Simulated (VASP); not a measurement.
# TcPt (P-6m2) in VASP: notebook, part 3 of 3

VASP 6.6.1.

### Step 6. Single point, r2SCAN

This run uses another cell than the first one, of 15.64 Å³/atom.

The input, POSCAR:

```
TcPt
1.0
    2.8193247520      0.0000000000      0.0000000000
   -1.4096623760      2.4416067683      0.0000000000
    0.0000000000      0.0000000000      4.5448963090
Tc Pt
1 1
Direct
    0.6666666667      0.3333333333      0.0000000000
    0.0000000000      0.0000000000      0.5000000000
```

The input, INCAR.step1:

```
  PREC = Accurate
  ENCUT = 520
  ISMEAR = 1
  SIGMA = 0.1
  LREAL = F
  LASPH = T
  NELM = 80
  NBANDS = 18
  GGA = PE
  ALGO = Normal
  EDIFF = 1E-4
  LWAVE = T
  LCHARG = F
```

The input, INCAR.step2:

```
  PREC = Accurate
  ENCUT = 520
  EDIFF = 1E-7
  ISMEAR = 1
  SIGMA = 0.1
  LREAL = F
  LASPH = T
  NELM = 80
  ALGO = Normal
  ISIF = 2
  LWAVE = F
  LCHARG = F
  METAGGA = R2SCAN
  LMIXTAU = T
  NBANDS = 18
  ISTART = 1
```

The input, KPOINTS:

```
Automatic mesh
0
Gamma
  12 12 7
```

Potentials or basis: VASP PAW PBE potentials, release 64 (Tc_pv, Pt).

Run with:

```
$ cat potpaw_PBE.64/Tc_pv/POTCAR potpaw_PBE.64/Pt/POTCAR > POTCAR
$ cp INCAR.step1 INCAR
$ mpirun -np 1 vasp_std > vasp.out
$ cp INCAR.step2 INCAR
$ mpirun -np 1 vasp_std > vasp.out
```

OUTCAR:

```text
PREC = Accurate
   ENCUT = 520
   EDIFF = 1E-7
   ISMEAR = 1
   LREAL = F
   LASPH = T
   NELM = 80
   ISIF = 2
   METAGGA = R2SCAN
   ISTART = 1

 ion  position               nearest neighbor table
   1  0.667  0.333  0.000-   2 2.80   2 2.80   2 2.80   2 2.80   2 2.80   2 2.80
   2  0.000  0.000  0.500-   1 2.80   1 2.80   1 2.80   1 2.80   1 2.80   1 2.80

  LATTYP: Found a hexagonal cell.
 ALAT       =     2.8193247520
 C/A-ratio  =     1.6120513629

  Lattice vectors:

 A1 = (   2.8193247520,   0.0000000000,   0.0000000000)
 A2 = (  -1.4096623760,   2.4416067683,   0.0000000000)
 A3 = (   0.0000000000,   0.0000000000,   4.5448963090)

Analysis of symmetry for initial positions (statically):
=====================================================================
 Subroutine PRICEL returns:
 Original cell was already a primitive cell.

 Routine SETGRP: Setting up the symmetry group for a
 hexagonal supercell.

 Subroutine GETGRP returns: Found 12 space group operations
 (whereof 12 operations were pure point group operations)
 out of a pool of 24 trial point group operations.

The static configuration has the point symmetry D_3h.

Analysis of symmetry for dynamics (positions and initial velocities):
=====================================================================
 Subroutine PRICEL returns:
 Original cell was already a primitive cell.

 Routine SETGRP: Setting up the symmetry group for a
 hexagonal supercell.

 Subroutine GETGRP returns: Found 12 space group operations
 (whereof 12 operations were pure point group operations)
 out of a pool of 24 trial point group operations.

The dynamic configuration has the point symmetry D_3h.

 Subroutine INISYM returns: Found 12 space group operations
 (whereof 12 operations are pure point group operations),
 and found     1 'primitive' translations

----------------------------------------------------------------------------------------

                                     Primitive cell

  volume of cell :      31.2856

  direct lattice vectors                    reciprocal lattice vectors
     2.819324752  0.000000000  0.000000000     0.354694861  0.204783181  0.000000000
    -1.409662376  2.441606768  0.000000000     0.000000000  0.409566361  0.000000000
     0.000000000  0.000000000  4.544896309     0.000000000  0.000000000  0.220027022

  length of vectors
     2.819324752  2.819324675  4.544896309     0.409566350  0.409566361  0.220027022

  position of ions in fractional coordinates (direct lattice)
     0.666666667  0.333333333  0.000000000
     0.000000000  0.000000000  0.500000000

  ion indices of the primitive-cell ions
   primitive index   ion index
                 1           1
                 2           2

----------------------------------------------------------------------------------------

 KPOINTS: Automatic mesh

Automatic generation of k-mesh.
 Grid dimensions read from file:
 generate k-points for:   12   12    7

 Generating k-lattice:

  Cartesian coordinates                     Fractional coordinates (reciprocal lattice)
     0.029557905  0.017065265  0.000000000     0.083333333  0.000000000  0.000000000
     0.000000000  0.034130530  0.000000000     0.000000000  0.083333333  0.000000000
     0.000000000  0.000000000  0.031432432     0.000000000  0.000000000  0.142857143

  Length of vectors
     0.034130529  0.034130530  0.031432432

  Shift w.r.t. Gamma in fractional coordinates (k-lattice)
     0.000000000  0.000000000  0.000000000

 Subroutine IBZKPT returns following result:
 ===========================================

 Found     76 irreducible k-points:

 Following reciprocal coordinates:
            Coordinates               Weight
  0.000000  0.000000  0.000000      1.000000
  0.083333  0.000000  0.000000      6.000000
  0.166667 -0.000000  0.000000      6.000000
  0.250000  0.000000  0.000000      6.000000
  0.333333 -0.000000  0.000000      6.000000
  0.416667  0.000000  0.000000      6.000000
[... 16 lines left out ...]
  0.250000  0.000000  0.142857     12.000000
  0.333333 -0.000000  0.142857     12.000000
 [... further k-points ...]
   k-points           NKPTS =     76   k-points in BZ     NKDIM =     76   number of bands    NBANDS=     18
   number of dos      NEDOS =    301   number of ions     NIONS =      2
   total plane-waves  NPLWV =  20736
   dimension x,y,z NGX =    24 NGY =   24 NGZ =   36
   dimension x,y,z NGXF=    48 NGYF=   48 NGZF=   72
   ions per type =               1   1
   NGX,Y,Z   is equivalent  to a cutoff of  14.15, 14.15, 13.17 a.u.
   NGXF,Y,Z  is equivalent  to a cutoff of  28.30, 28.30, 26.34 a.u.
 SYSTEM =  unknown system
   PREC   = accura    normal or accurate (medium, high low for compatibility)
   ISTART =      1    job   : 0-new  1-cont  2-samecut
   ICHARG =      0    charge: 1-file 2-atom 10-const
   ISPIN  =      1    spin polarized calculation?
   LNONCOLLINEAR =      F non collinear calculations
   LSORBIT =      F    spin-orbit coupling
   LASPH  =      T    aspherical Exc in radial PAW
   ENCUT  =  520.0 eV  38.22 Ry    6.18 a.u.   5.24  5.24  8.45*2*pi/ulx,y,z
   NELM   =     80;   NELMIN=  2; NELMDL=  0     # of ELM steps
   EDIFF  = 0.1E-06   stopping-criterion for ELM
   LREAL  =      F    real-space projection
   EDIFFG = 0.1E-05   stopping-criterion for IOM
   NSW    =      0    number of steps for IOM
   IBRION =     -1    ionic relax: 0-MD 1-quasi-New 2-CG
   NFREE  =      0    steps in history (QN), initial steepest desc. (CG)
   ISIF   =      2    stress and relaxation
   ISYM   =      2    0-nonsym 1-usesym 2-fastsym
   POTIM  = 0.5000    time-step for ionic-motion
   TEBEG  =    0.0;   TEEND  =   0.0 temperature during run
   PSTRESS=    0.0 pullay stress
   NELECT =      23.0000    total number of electrons
   NUPDOWN=      -1.0000    fix difference up-down
   EMIN   =  10.00;   EMAX   =-10.00  energy-range for DOS
   EFERMI =   0.00;   METHOD = LEGACY
   ISMEAR =     1;   SIGMA  =   0.10  broadening in eV -4-tet -1-fermi 0-gaus
   EFERMI_NEDOS =   21; number of points for ismear=-14 and -15
   IALGO  =     38    algorithm
   IMIX   =      4    mixing-type and parameters
     AMIX     =   0.40;   BMIX     =  1.00
     AMIX_MAG =   1.60;   BMIX_MAG =  1.00
  volume/ion in A,a.u.               =      15.64       105.56
  Fermi-wavevector in a.u.,A,eV,Ry     =   1.477528  2.792124 29.702746  2.183090
  Thomas-Fermi vector in A             =   2.591921
   LORBIT       =      0    0 simple, 1 ext, 2 COOP (PROOUT), +10 PAW based schemes
   METAGGA = R2SCAN    functional components
   LHFCALC =     F    Hartree Fock is set to
   AEXX    =    0.0000 exact exchange contribution
   IVDW    =     0    specifies the selected vdW correction
   LEPSILON=     F    determine dielectric tensor
   LRPA    =     F    only Hartree local field effects (RPA)
 non-spin polarized calculation
 Methfessel and Paxton  Order N= 1 SIGMA  =   0.10
  energy-cutoff  :      520.00
  volume of cell :       31.29
 maximum number of plane-waves:       860
 NGX is ok and might be reduce to    24
   NGX = 11   NGY = 11   NGZ = 17

 number of electron      23.0000002 magnetization

 Free energy of the ion-electron system (eV)
  ---------------------------------------------------
  ext. energy  EPLUGINS =         0.00000000
  ---------------------------------------------------
  free energy    TOTEN  =       -77.50183812 eV

  energy without entropy =      -77.50249924  energy(sigma->0) =      -77.50205850

 E-fermi :  11.2160     XC(G=0): -14.4804

 val. band max:       11.2018189632   @ k =   0.3333   0.3333   0.2857
 cond. band min:      11.2294470689   @ k =   0.4167   0.0000   0.4286
 fundamental gap:      0.0276281057
 Fermi energy:        11.2159968639

 k-point     1 :       0.0000    0.0000    0.0000
  band No.  band energies     occupation
      1     -29.5030      2.00000
      2     -28.9120      2.00000
      3     -28.9120      2.00000
      4       1.6389      2.00000
      5       4.5415      2.00000
      6       7.3405      2.00000
[... 10 lines left out ...]
     17      26.0100      0.00000
     18      28.0782      0.00000
[... 463 lines left out ...]
 k-point    24 :       0.3333   -0.0000    0.1429
  band No.  band energies     occupation
      1     -29.4818      2.00000
      2     -29.4267      2.00000
      3     -29.0461      2.00000
      4       4.2789      2.00000
      5       5.3756      2.00000
      6       6.0587      2.00000
[... 10 lines left out ...]
     17      21.7144      0.00000
     18      25.5196      0.00000

 [... further k-points ...]

------------------------ aborting loop because EDIFF is reached ----------------------------------------

  FORCE on cell =-STRESS in cart. coord.  units (eV):
  Direction    XX          YY          ZZ          XY          YZ          ZX
  --------------------------------------------------------------------------------------
  -------------------------------------------------------------------------------------
  Total       -3.3704385     -3.3704383     -3.5485266     -0.0000000      0.0000000      0.0000000
  in kB     -172.6045296   -172.6045171   -181.7246527     -0.0000000      0.0000000      0.0000000
  external PRESSURE =    -175.6445665 kB  Pullay stress =       0.0000000 kB

 VOLUME and BASIS-vectors are now :
 -----------------------------------------------------------------------------
  energy-cutoff  :      520.00
  volume of cell :       31.29
      direct lattice vectors                 reciprocal lattice vectors
     2.819324752  0.000000000  0.000000000     0.354694861  0.204783181  0.000000000
    -1.409662376  2.441606768  0.000000000     0.000000000  0.409566361  0.000000000
     0.000000000  0.000000000  4.544896309     0.000000000  0.000000000  0.220027022

 POSITION                                       TOTAL-FORCE (eV/Angst)
 -----------------------------------------------------------------------------------
      1.40966      0.81387      0.00000         0.000000      0.000000      0.000000
      0.00000      0.00000      2.27245        -0.000000     -0.000000      0.000000
 -----------------------------------------------------------------------------------
    total drift:                               -0.000000     -0.000000      0.000000

  FREE ENERGIE OF THE ION-ELECTRON SYSTEM (eV)
  ---------------------------------------------------
  free  energy   TOTEN  =       -77.5018381246 eV

  energy  without entropy=      -77.5024992409  energy(sigma->0) =      -77.50205850
```

OSZICAR.step1:

```text
N       E                     dE             d eps       ncg     rms          rms(c)
DAV:   1     0.202982853482E+03    0.20298E+03   -0.13308E+04  2736   0.125E+03
DAV:   2    -0.135700272769E+02   -0.21655E+03   -0.21185E+03  2928   0.336E+02
DAV:   3    -0.178985025774E+02   -0.43285E+01   -0.42965E+01  3218   0.529E+01
DAV:   4    -0.179225808944E+02   -0.24078E-01   -0.24074E-01  3006   0.410E+00
DAV:   5    -0.179228712006E+02   -0.29031E-03   -0.29030E-03  2964   0.450E-01    0.170E+01
DAV:   6    -0.170834020612E+02    0.83947E+00   -0.70945E+00  2964   0.184E+01    0.103E+01
DAV:   7    -0.169034467844E+02    0.17996E+00   -0.68439E+00  2868   0.163E+01    0.482E+00
DAV:   8    -0.165410073923E+02    0.36244E+00   -0.26092E+00  2826   0.907E+00    0.237E+00
DAV:   9    -0.165268904705E+02    0.14117E-01   -0.20801E-01  3016   0.275E+00    0.766E-01
DAV:  10    -0.165194264012E+02    0.74641E-02   -0.28621E-02  3026   0.110E+00    0.108E-01
DAV:  11    -0.165194235147E+02    0.28865E-05   -0.64287E-04  3118   0.182E-01
   1 F= -.16519424E+02 E0= -.16519615E+02  d E =0.575604E-03
```

Wall time 62 s (1 thread of Intel Xeon 8481C, shared host); peak memory 0.2 GiB.

What came out:

```
Free energy            : -77.5018 eV
Pressure               : -17.6 GPa
Band gap on the k mesh : zero (an odd number of electrons rules out a gap without spin polarisation)
```

Stress tensor (GPa, compression positive):
```
-17.26   0.00   0.00
  0.00 -17.26   0.00
  0.00   0.00 -18.17
```

Caveat: the cell stands under tension; the PAW data sets were made with another functional, which shifts forces and pressure a little; spin-orbit coupling is left out, which moves the levels of the heavy elements.

### Step 7. Single point, r2SCAN

This run uses another cell than the first one, of 16.24 Å³/atom.

The input, POSCAR:

```
TcPt
1.0
    2.8550161960      0.0000000000      0.0000000000
   -1.4275080980      2.4725164644      0.0000000000
    0.0000000000      0.0000000000      4.6024327500
Tc Pt
1 1
Direct
    0.6666666667      0.3333333333      0.0000000000
    0.0000000000      0.0000000000      0.5000000000
```

The input, INCAR.step1:

```
ALGO = Normal ; EDIFF = 1E-4
ENCUT = 520 ; GGA = PE
ISMEAR = 1 ; LASPH = True
LCHARG = False ; LREAL = False
LWAVE = True ; NBANDS = 18
NELM = 80 ; PREC = Accurate
SIGMA = 0.1
```

The input, INCAR.step2:

```
ALGO = Normal ; EDIFF = 1E-6
ENCUT = 520 ; ISIF = 2
ISMEAR = 1 ; ISTART = 1
LASPH = True ; LCHARG = True
LELF = True ; LMIXTAU = True
LREAL = False ; LVHAR = True
LWAVE = False ; METAGGA = R2SCAN
NBANDS = 18 ; NELM = 80
PREC = Accurate ; SIGMA = 0.1
```

The input, KPOINTS:

```
k-points
0
Gamma
  12 12 7
```

Run with:

```
$ cat potpaw_PBE.64/Tc_pv/POTCAR potpaw_PBE.64/Pt/POTCAR > POTCAR
$ cp INCAR.step1 INCAR
$ mpirun -np 1 vasp_std > vasp.out
$ cp INCAR.step2 INCAR
$ mpirun -np 1 vasp_std > vasp.out
```

Run time: 2 min. Hardware: 1 thread of Intel Xeon 8481C, shared host; peak memory 0.2 GiB.

The run converged. Its results:

```
Free energy            : -77.3420 eV
Pressure               : -25.0 GPa
Band gap on the k mesh : zero (an odd number of electrons rules out a gap without spin polarisation)
```

Stress tensor (GPa, compression positive):
```
-24.72   0.00   0.00
  0.00 -24.72   0.00
  0.00   0.00 -25.62
```

Levels at points of the mesh, in eV from the Fermi level:
```
           k point  band 9  band 10  band 11  band 12  band 13  band 14
(0.00, 0.00, 0.00)   -2.35    -2.35    -1.42    -1.42     0.13     1.00
(0.50, 0.00, 0.00)   -2.44    -1.84    -0.45     1.27     2.27     2.48
```

Caveat: the cell stands under tension; the PAW data sets were made with another functional, which shifts forces and pressure a little; spin-orbit coupling is left out, which moves the levels of the heavy elements.

### Step 8. Overview

| cell | gap on the mesh (eV) | pressure (GPa) |
| --- | --- | --- |
| a = 2.706, b = 2.706, c = 4.363 Å, angles 90.0, 90.0, 120.0°, 2 atoms | none | 20.2 |
| a = 2.745, b = 2.745, c = 4.425 Å, angles 90.0, 90.0, 120.0°, 2 atoms | none | 4.4 |
| a = 2.783, b = 2.783, c = 4.486 Å, angles 90.0, 90.0, 120.0°, 2 atoms | none | -7.9 |
| a = 2.667, b = 2.667, c = 4.299 Å, angles 90.0, 90.0, 120.0°, 2 atoms | none | 40.3 |
| a = 2.819, b = 2.819, c = 4.545 Å, angles 90.0, 90.0, 120.0°, 2 atoms | none | -17.6 |
| a = 2.855, b = 2.855, c = 4.602 Å, angles 90.0, 90.0, 120.0°, 2 atoms | none | -25.0 |

Alike in all rows: task single point; level r2SCAN; potentials or basis VASP PAW PBE potentials, release 64 (Tc_pv, Pt); no spin polarisation; k mesh 12 × 12 × 7; cutoff (eV) 520; smearing methfessel-paxton 0.1 eV.

Caveats: the PAW data sets were made with another functional, which shifts forces and pressure a little; spin-orbit coupling is left out, which moves the levels of the heavy elements; the cell stands under pressure (at least some runs); the cell stands under tension (at least some runs).

Absolute energies hang on the potentials; compare differences alone.

The gap in the log of VASP goes by the Fermi energy; the results here count the filled bands.